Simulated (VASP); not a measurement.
# Cu2O (Cuprite): cell size against the level of theory, part 3 of 3

How close do the usual functionals, with and without dispersion, come to the cell of Cu2O (Cuprite)? The start is a cell from a database of measured crystal structures.

VASP 6.6.1, plane waves and PAW; the level of theory is named at each step.

So far. Step 4 (Relaxation with PBE): It ends at 13.33 Å³/atom, +3.5 % from the start, with 0.03 GPa left. The conventional cell has a = 4.309 Å. Step 5 (Relaxation with r2SCAN): It ends at 12.86 Å³/atom, -0.2 % from the start, with -0.02 GPa left. The conventional cell has a = 4.257 Å.

The database entry behind the starting cell differs from later determinations by our own check (0.1 to 0.3 % short, probably kX units), so it need not match the best structure at ambient conditions.

### Step 6. Relaxation with PBE + D3(BJ)

This step: PBE with D3(BJ); plane waves and PAW (Cu, O) (VASP 6.6.1).

A dispersion term adds the long-range attraction that semilocal functionals lack. D3 with Becke-Johnson damping keeps a finite attraction at short range.

INCAR

```
SYSTEM = Cu2O
PREC = Accurate
ENCUT = 560
EDIFF = 1E-06
NELM = 100
ISMEAR = -1
SIGMA = 0.05
LREAL = .FALSE.
ALGO = Normal
GGA = PE
IVDW = 12
NBANDS = 34
LASPH = .TRUE.
LORBIT = 11
LWAVE = .FALSE.
LCHARG = .FALSE.
KPAR = 4
IBRION = 2
NSW = 60
ISIF = 3
EDIFFG = -0.01
```

POSCAR

```
Cu2O
1.0
    4.2600000000      0.0000000000      0.0000000000
    0.0000000000      4.2600000000      0.0000000000
    0.0000000000      0.0000000000      4.2600000000
Cu O
4 2
Direct
    0.2500000000      0.2500000000      0.2500000000
    0.2500000000      0.7500000000      0.7500000000
    0.7500000000      0.7500000000      0.2500000000
    0.7500000000      0.2500000000      0.7500000000
    0.0000000000      0.0000000000      0.0000000000
    0.5000000000      0.5000000000      0.5000000000
```

KPOINTS

```
Automatic mesh
0
Gamma
5 5 5
0 0 0
```

Potentials, in the order of the species: Cu and O (PBE family, release 64).

Started as:

```bash
> mpirun -np 4 vasp_std
```

Numbers of over 12 decimals in the logs are rounded to 6 here.

What it wrote:

```text
[... set-up lines as in an earlier step ...]
 entering main loop
       N       E                     dE             d eps       ncg     rms          rms(c)
[... 15 cycles as in an earlier step ...]
   1 F= -.29105215E+02 E0= -.29105159E+02  d E =-.291052E+02
[...]
reached required accuracy - stopping structural energy minimisation
```

Wall time 6.2 s (4 MPI ranks of Intel Xeon 6975P-C (Granite Rapids), shared host); peak memory 0.85 GiB.

Parts of OUTCAR (step 6):

```text
 Edisp (eV)   -1.85151

  Total       0.05779     0.05779     0.05779    -0.00000     0.00000     0.00000
  in kB       1.19769     1.19769     1.19769    -0.00000     0.00000     0.00000
  external pressure =        1.20 kB  Pullay stress =        0.00 kB

 POSITION                                       TOTAL-FORCE (eV/Angst)
 -----------------------------------------------------------------------------------
      1.06500      1.06500      1.06500        -0.000000      0.000000     -0.000000
      1.06500      3.19500      3.19500         0.000000     -0.000000     -0.000000
      3.19500      3.19500      1.06500         0.000000      0.000000      0.000000
      3.19500      1.06500      3.19500        -0.000000     -0.000000      0.000000
      0.00000      0.00000      0.00000         0.000000      0.000000     -0.000000
      2.13000      2.13000      2.13000         0.000000      0.000000     -0.000000
 -----------------------------------------------------------------------------------
    total drift:                                0.000000      0.000000      0.000000

  FREE ENERGIE OF THE ION-ELECTRON SYSTEM (eV)
  ---------------------------------------------------
  free  energy   TOTEN  =       -29.1052153044 eV

  energy  without entropy=      -29.1051024126  energy(sigma->0) =      -29.10515886

[... 2 parts as in an earlier step ...]

[... 2 further parts left out ...]
[key lines of the parts left out:]
E-fermi :   5.0859
```

It ends at 12.88 Å³/atom, under 0.05 % from the start, with 0.12 GPa left. The conventional cell has a = 4.260 Å. Against plain PBE, the dispersion term moves a by -1.1 %.

### Step 7. Relaxation with r2SCAN + rVV10

This step: r2SCAN with rVV10; plane waves and PAW (Cu, O) (VASP 6.6.1).

LUSE_VDW switches on a nonlocal correlation term for dispersion.

Edit INCAR of step 6 so:

```diff
@@ -9,6 +9,9 @@
 ALGO = Normal
-GGA = PE
-IVDW = 12
+METAGGA = R2SCAN
+LUSE_VDW = .TRUE.
+IVDW_NL = 2
+BPARAM = 11.95
+CPARAM = 0.0093
+LASPH = .TRUE.
 NBANDS = 34
-LASPH = .TRUE.
 LORBIT = 11
```

POSCAR is that of step 6.

KPOINTS is that of step 6.

Started as:

```bash
> mpirun -np 4 vasp_std
```

What it wrote:

```text
[banner, memory and clock lines left out]
running    4 mpi-ranks, on    1 nodes
[...]
|                                                                             |
|               ----> ADVICE to this user running VASP <----                  |
|                                                                             |
|     You have switched on vdW-DFT.                                           |
|     This routine was written and supplied by Jiri Klimes. We recommend      |
|     that you carefully read and cite the following publications:            |
|       J. Klimes, D.R. Bowler, A. Michelides                                 |
|          J. Phys.: Cond Matt. 22 022201 (2010)                              |
|       J. Klimes, D.R. Bowler, A. Michelides                                 |
|          Phys. Rev. B. 83, 195131 (2011)                                    |
|     and references therein.                                                 |
|                                                                             |

[...]
DAV:   7    -0.565551340260E+02    0.16769E-05   -0.49147E-05   910   0.481E-02    0.494E-03
Total rVV10 correction in eV:      1.6508282    59.7069913
Total rVV10 correction in eV:      1.6508282    59.7069913
Total rVV10 correction in eV:      1.6508282    59.7069913
Total rVV10 correction in eV:      1.6508282    59.7069913
DAV:   8    -0.565551358326E+02   -0.18066E-05   -0.56617E-06   752   0.190E-02    0.453E-03
Total rVV10 correction in eV:      1.6508085    59.7069913
Total rVV10 correction in eV:      1.6508085    59.7069913
Total rVV10 correction in eV:      1.6508085    59.7069913
Total rVV10 correction in eV:      1.6508085    59.7069913
DAV:   9    -0.565551355950E+02    0.23759E-06   -0.87609E-07   372   0.158E-02
Total rVV10 correction in eV:      1.6507932    59.7069913
Total rVV10 correction in eV:      1.6507932    59.7069913
Total rVV10 correction in eV:      1.6507932    59.7069913
Total rVV10 correction in eV:      1.6507932    59.7069913
Total rVV10 correction in eV:      1.6508049    59.7069913
Total rVV10 correction in eV:      1.6508049    59.7069913
Total rVV10 correction in eV:      1.6508049    59.7069913
Total rVV10 correction in eV:      1.6508049    59.7069913
   3 F= -.56555136E+02 E0= -.56555129E+02  d E =-.465116E-02
[...]
reached required accuracy - stopping structural energy minimisation
```

Wall time 2.2 min (4 MPI ranks); peak memory 1.6 GiB; 8.9 min of CPU time.

From OUTCAR (step 7):

```text
  Total       -0.0108791     -0.0108791     -0.0108791     -0.0000000      0.0000000     -0.0000000
  in kB       -0.2282667     -0.2282667     -0.2282667     -0.0000000      0.0000000     -0.0000000
  external PRESSURE =      -0.2282667 kB  Pullay stress =       0.0000000 kB

 POSITION                                       TOTAL-FORCE (eV/Angst)
 -----------------------------------------------------------------------------------
      1.06062      1.06062      1.06062        -0.000000     -0.000000      0.000000
      1.06062      3.18186      3.18186         0.000000      0.000000      0.000000
      3.18186      3.18186      1.06062         0.000000      0.000000      0.000000
      3.18186      1.06062      3.18186        -0.000000     -0.000000     -0.000000
     -0.00000     -0.00000      0.00000         0.000000      0.000000     -0.000000
      2.12124      2.12124      2.12124         0.000000      0.000000     -0.000000
 -----------------------------------------------------------------------------------
    total drift:                                0.000000      0.000000      0.000000

  FREE ENERGIE OF THE ION-ELECTRON SYSTEM (eV)
  ---------------------------------------------------
  free  energy   TOTEN  =       -56.5551355950 eV

  energy  without entropy=      -56.5551222616  energy(sigma->0) =      -56.55512893

[... 2 parts as in an earlier step ...]

[... 2 further parts left out ...]
[key lines of the parts left out:]
E-fermi :   5.1487
```

It ends at 12.73 Å³/atom, -1.2 % from the start, with -0.02 GPa left. The conventional cell has a = 4.242 Å. Against plain r2SCAN, the dispersion term moves a by -0.3 %.

### Step 8. Relaxation with PBE + TS

This step: PBE with TS; plane waves and PAW (Cu, O) (VASP 6.6.1).

The Tkatchenko-Scheffler scheme scales free-atom polarisabilities by Hirshfeld volumes.

Edit INCAR of step 7 so:

```diff
@@ -9,9 +9,6 @@
 ALGO = Normal
-METAGGA = R2SCAN
-LUSE_VDW = .TRUE.
-IVDW_NL = 2
-BPARAM = 11.95
-CPARAM = 0.0093
+GGA = PE
+IVDW = 20
+NBANDS = 34
 LASPH = .TRUE.
-NBANDS = 34
 LORBIT = 11
```

POSCAR is that of step 7.

KPOINTS is that of step 7.

Started as:

```bash
> mpirun -np 4 vasp_std
```

What it wrote:

```text
[... set-up lines as in an earlier step ...]
 entering main loop
       N       E                     dE             d eps       ncg     rms          rms(c)
[... 15 cycles as in an earlier step ...]
 augmentation electrons   56.044668
 total        electrons   56.044668
 augmentation electrons   191.127906599995
 total        electrons   191.127906599995
 augmentation electrons   29.531156
 soft         electrons   26.513510
 total        electrons   56.044666
 translations:           2           2           2
   1 F= -.28787954E+02 E0= -.28787897E+02  d E =-.287880E+02
[...]
N       E                     dE             d eps       ncg     rms          rms(c)
DAV:   1    -0.272818784274E+02   -0.28170E-01   -0.31865E-01   796   0.943E+00    0.116E+00
DAV:   2    -0.272693239401E+02    0.12554E-01   -0.19248E-01   804   0.816E+00    0.513E-01
DAV:   3    -0.272622985614E+02    0.70254E-02   -0.36714E-02   832   0.413E+00    0.192E-01
DAV:   4    -0.272618750695E+02    0.42349E-03   -0.74716E-04  1010   0.456E-01    0.102E-01
DAV:   5    -0.272617093112E+02    0.16576E-03   -0.38968E-04  1174   0.380E-01    0.402E-02
DAV:   6    -0.272616778087E+02    0.31502E-04   -0.14107E-04  1048   0.149E-01    0.733E-03
DAV:   7    -0.272616789234E+02   -0.11147E-05   -0.14091E-05   726   0.238E-02    0.333E-03
DAV:   8    -0.272616796601E+02   -0.73672E-06   -0.47976E-07   384   0.927E-03
 augmentation electrons   56.043635
 total        electrons   56.043635
 augmentation electrons   191.652549298654
 total        electrons   191.652549298654
 augmentation electrons   29.533053
 soft         electrons   26.510579
 total        electrons   56.043633
 translations:           2           2           2
   2 F= -.28788056E+02 E0= -.28787995E+02  d E =-.102229E-03
 trial-energy change:   -0.000102  1 .order   -0.000320   -0.000776    0.000136
 step:   0.4927(harm=  0.8511)  dis= 0.00000  next Energy=   -28.788119 (dE=-0.165E-03)
 reached required accuracy - stopping structural energy minimisation
```

The job ended after 15 s (4 MPI ranks; peak memory 0.87 GiB).

Parts of OUTCAR (step 8):

```text
  Edisp (eV):   -1.52638

  Total      -0.03137    -0.03137    -0.03137    -0.00000     0.00000     0.00000
  in kB      -0.64730    -0.64730    -0.64730    -0.00000     0.00000     0.00000
  external pressure =       -0.65 kB  Pullay stress =        0.00 kB

 POSITION                                       TOTAL-FORCE (eV/Angst)
 -----------------------------------------------------------------------------------
      1.06654      1.06654      1.06654         0.000000     -0.000000     -0.000000
      1.06654      3.19961      3.19961        -0.000000     -0.000000      0.000000
      3.19961      3.19961      1.06654        -0.000000      0.000000     -0.000000
      3.19961      1.06654      3.19961         0.000000      0.000000      0.000000
     -0.00000      4.26614      4.26614         0.000000     -0.000000      0.000000
      2.13307      2.13307      2.13307         0.000000     -0.000000      0.000000
 -----------------------------------------------------------------------------------
    total drift:                                0.000000      0.000000      0.000000

  FREE ENERGIE OF THE ION-ELECTRON SYSTEM (eV)
  ---------------------------------------------------
  free  energy   TOTEN  =       -28.7880560885 eV

  energy  without entropy=      -28.7879331157  energy(sigma->0) =      -28.78799460

[... 2 parts as in an earlier step ...]

[... 2 further parts left out ...]
[key lines of the parts left out:]
E-fermi :   5.0325
```

It ends at 12.94 Å³/atom, +0.4 % from the start, with -0.06 GPa left. The conventional cell has a = 4.266 Å. Against plain PBE, the dispersion term moves a by -1.0 %.

### Step 9. Relaxation with optB86b-vdW

This step: optB86b-vdW; plane waves and PAW (Cu, O) (VASP 6.6.1).

optB86b-vdW pairs nonlocal correlation with a less repulsive exchange of B86b form.

Edit INCAR of step 8 so:

```diff
@@ -9,6 +9,9 @@
 ALGO = Normal
-GGA = PE
-IVDW = 20
+GGA = MK
+AGGAC = 0
+LUSE_VDW = .TRUE.
+PARAM1 = 0.1234
+PARAM2 = 1
+LASPH = .TRUE.
 NBANDS = 34
-LASPH = .TRUE.
 LORBIT = 11
```

POSCAR is that of step 8.

KPOINTS is that of step 8.

Started as:

```bash
> mpirun -np 4 vasp_std
```

What it wrote:

```text
[banner, memory and clock lines left out]
running    4 mpi-ranks, on    1 nodes
[...]
[... a notice as in an earlier step ...]

 [... a notice as in an earlier step ...]

 LDA part: xc-table for (Slater+PW92), standard interpolation
 POSCAR, INCAR and KPOINTS ok, starting setup
[...]
entering main loop
       N       E                     dE             d eps       ncg     rms          rms(c)
DAV:   1     0.558465903593E+03    0.55847E+03   -0.26846E+04   680   0.278E+03
DAV:   2     0.797675922144E+02   -0.47870E+03   -0.46430E+03   680   0.489E+02
DAV:   3    -0.123228892732E+02   -0.92090E+02   -0.88578E+02   960   0.235E+02
DAV:   4    -0.188786479609E+02   -0.65558E+01   -0.64701E+01  1050   0.679E+01
[...]
DAV:  13    -0.129470163867E+02   -0.13585E-04   -0.17680E-04   932   0.151E-01    0.929E-03
DAV:  14    -0.129470149407E+02    0.14459E-05   -0.11995E-05   856   0.731E-02    0.302E-03
DAV:  15    -0.129470148087E+02    0.13206E-06   -0.58732E-07   424   0.162E-02
[...]
DAV:   9    -0.129490360077E+02   -0.43297E-06   -0.56670E-07   380   0.103E-02
   2 F= -.12949036E+02 E0= -.12948988E+02  d E =-.202120E-02
 trial-energy change:   -0.002021  1 .order   -0.001864   -0.006227    0.002498
 step:   0.7347(harm=  0.7137)  dis= 0.00000  next Energy=   -12.949365 (dE=-0.235E-02)
[...]
N       E                     dE             d eps       ncg     rms          rms(c)
DAV:   1    -0.129607857878E+02   -0.11750E-01   -0.17938E-01   800   0.702E+00    0.875E-01
DAV:   2    -0.129538874071E+02    0.68984E-02   -0.11181E-01   802   0.621E+00    0.396E-01
DAV:   3    -0.129496834489E+02    0.42040E-02   -0.21484E-02   798   0.318E+00    0.140E-01
DAV:   4    -0.129494616319E+02    0.22182E-03   -0.45922E-04  1042   0.319E-01    0.767E-02
DAV:   5    -0.129493724578E+02    0.89174E-04   -0.25284E-04  1176   0.303E-01    0.344E-02
DAV:   6    -0.129493496937E+02    0.22764E-04   -0.97575E-05  1044   0.128E-01    0.592E-03
DAV:   7    -0.129493501698E+02   -0.47601E-06   -0.10327E-05   678   0.202E-02    0.235E-03
DAV:   8    -0.129493498046E+02    0.36516E-06   -0.38269E-07   364   0.770E-03
   3 F= -.12949350E+02 E0= -.12949305E+02  d E =-.233500E-02
[...]
reached required accuracy - stopping structural energy minimisation
```

It took 1.7 min on 4 MPI ranks; peak memory 1.9 GiB; 6.4 min of CPU time.

OUTCAR, selected parts (step 9):

```text
  Total       -0.0166423     -0.0166423     -0.0166423     -0.0000000      0.0000000      0.0000000
  in kB       -0.3418138     -0.3418138     -0.3418138     -0.0000000      0.0000000      0.0000000
  external PRESSURE =      -0.3418138 kB  Pullay stress =       0.0000000 kB

 POSITION                                       TOTAL-FORCE (eV/Angst)
 -----------------------------------------------------------------------------------
      1.06820      1.06820      1.06820         0.000000     -0.000000      0.000000
      1.06820      3.20459      3.20459        -0.000000     -0.000000      0.000000
      3.20459      3.20459      1.06820        -0.000000      0.000000     -0.000000
      3.20459      1.06820      3.20459         0.000000      0.000000     -0.000000
     -0.00000      0.00000      0.00000         0.000000     -0.000000      0.000000
      2.13639      2.13639      2.13639        -0.000000     -0.000000      0.000000
 -----------------------------------------------------------------------------------
    total drift:                                0.000000      0.000000      0.000000

  FREE ENERGIE OF THE ION-ELECTRON SYSTEM (eV)
  ---------------------------------------------------
  free  energy   TOTEN  =       -12.9493498046 eV

  energy  without entropy=      -12.9492595849  energy(sigma->0) =      -12.94930469

[... 2 parts as in an earlier step ...]

[... 2 further parts left out ...]
[key lines of the parts left out:]
E-fermi :   4.8224
```

It ends at 13.00 Å³/atom, +0.9 % from the start, with -0.03 GPa left. The conventional cell has a = 4.273 Å.

### Step 10. The cells as a table

This step: relaxed cells at several levels; plane waves and PAW (VASP 6.6.1).

Derived from the runs above.

Lengths are those of the conventional cell; cost is the wall time of each run, as given at its step, times its ranks, without the set-up around it. Results by level, by row:

```
         level  volume (Å³/atom)  change from the start (%)  a (Å)  cost (core minutes)
           LDA             12.19                       -5.4  4.182                0.733
        PBEsol             12.64                       -1.9  4.233                0.907
           PBE             13.33                        3.5  4.309                 0.96
        r2SCAN             12.86                       -0.2  4.257                 1.93
  PBE + D3(BJ)             12.88                          0   4.26                0.413
r2SCAN + rVV10             12.73                       -1.2  4.242                    9
      PBE + TS             12.94                        0.4  4.266                0.973
   optB86b-vdW                13                        0.9  4.273                 6.87
```

### Step 11. Results

| Property | Result |
| --- | --- |
| volume, LDA | 12.19 Å³/atom |
| volume, PBEsol | 12.64 Å³/atom |
| volume, PBE | 13.33 Å³/atom |
| volume, r2SCAN | 12.86 Å³/atom |
| volume, PBE + D3(BJ) | 12.88 Å³/atom |
| volume, r2SCAN + rVV10 | 12.73 Å³/atom |
| volume, PBE + TS | 12.94 Å³/atom |
| volume, optB86b-vdW | 13.00 Å³/atom |

For Cu2O (Cuprite) the levels give volumes between 12.19 Å³/atom (LDA) and 13.33 Å³/atom (PBE), a spread of 9.4 %, while the cost of the finished runs spans a factor of 22. Within 1 % of experiment on every length: PBEsol, PBE, r2SCAN, PBE + D3(BJ), r2SCAN + rVV10, PBE + TS and optB86b-vdW. The nearest, PBE + TS, took 2.4 times the core time of PBE + D3(BJ) and lowers the largest miss from 0.19 to 0.04 %. Thermal and zero-point expansion, often some tenths of a per cent in length, bear on this order: with the measured lengths lowered by an assumed 0.4 % the nearest becomes r2SCAN. The costs hold the number of ionic steps as well as the price of the functional. The closing table has room for seven levels; optB86b-vdW stands in the table of levels alone. Adding D3(BJ) to PBE changes the volume by -3.4 % (a by -1.1 %). Adding rVV10 to r2SCAN changes the volume by -1.0 % (a by -0.3 %). Adding TS to PBE changes the volume by -3.0 % (a by -1.0 %). Within 0.02 Å all end in space group Pn-3m; the runs can't lower the symmetry of the start. Each is a single relaxation on the plane waves of the start cell, so larger changes of volume carry a basis-set error that was not tested here.

Computed beside measured:

| quantity | measured | LDA | PBEsol | PBE | r2SCAN | PBE + D3(BJ) | r2SCAN + rVV10 | PBE + TS |
| --- | --- | --- | --- | --- | --- | --- | --- | --- |
| lattice constant a (Å) | 4.268 | 4.182 (-2.0 %) | 4.233 (-0.8 %) | 4.309 (+1.0 %) | 4.257 (-0.3 %) | 4.260 (-0.2 %) | 4.242 (-0.6 %) | 4.266 (-0.0 %) |

Measured values from arxiv:1311.4701 (2013).

How well it matches: For the lattice constant a, of the levels listed nearest comes PBE + TS (-0.0 %, good agreement) and farthest LDA (-2.0 %, a clear miss). The grades are ours: good and fair within 0.7 and 1.5 % for the lattice constant a. For lattice constants the calculation has a static lattice, without zero-point motion or thermal expansion (measured at up to 293 K).

[Lines on the potential files, build, host, timing and source positions are cut from VASP's logs without a mark.]

[Logs are printed without paths, hosts, clocks, repeated set-up lines and the standing remarks that a program may print on its own settings, such as how far it seeks lower states.]

[Hosts, paths, dates, database ids (printed as entryN), source tags and the programs' standing remarks are cut or masked in the printed files.]

[A measured line is paired with the nearest computed mode of its activity, which favours agreement.]

[In band tables of VASP the shares of atoms and orbitals are scaled to a sum of 1 inside the atoms' spheres.]
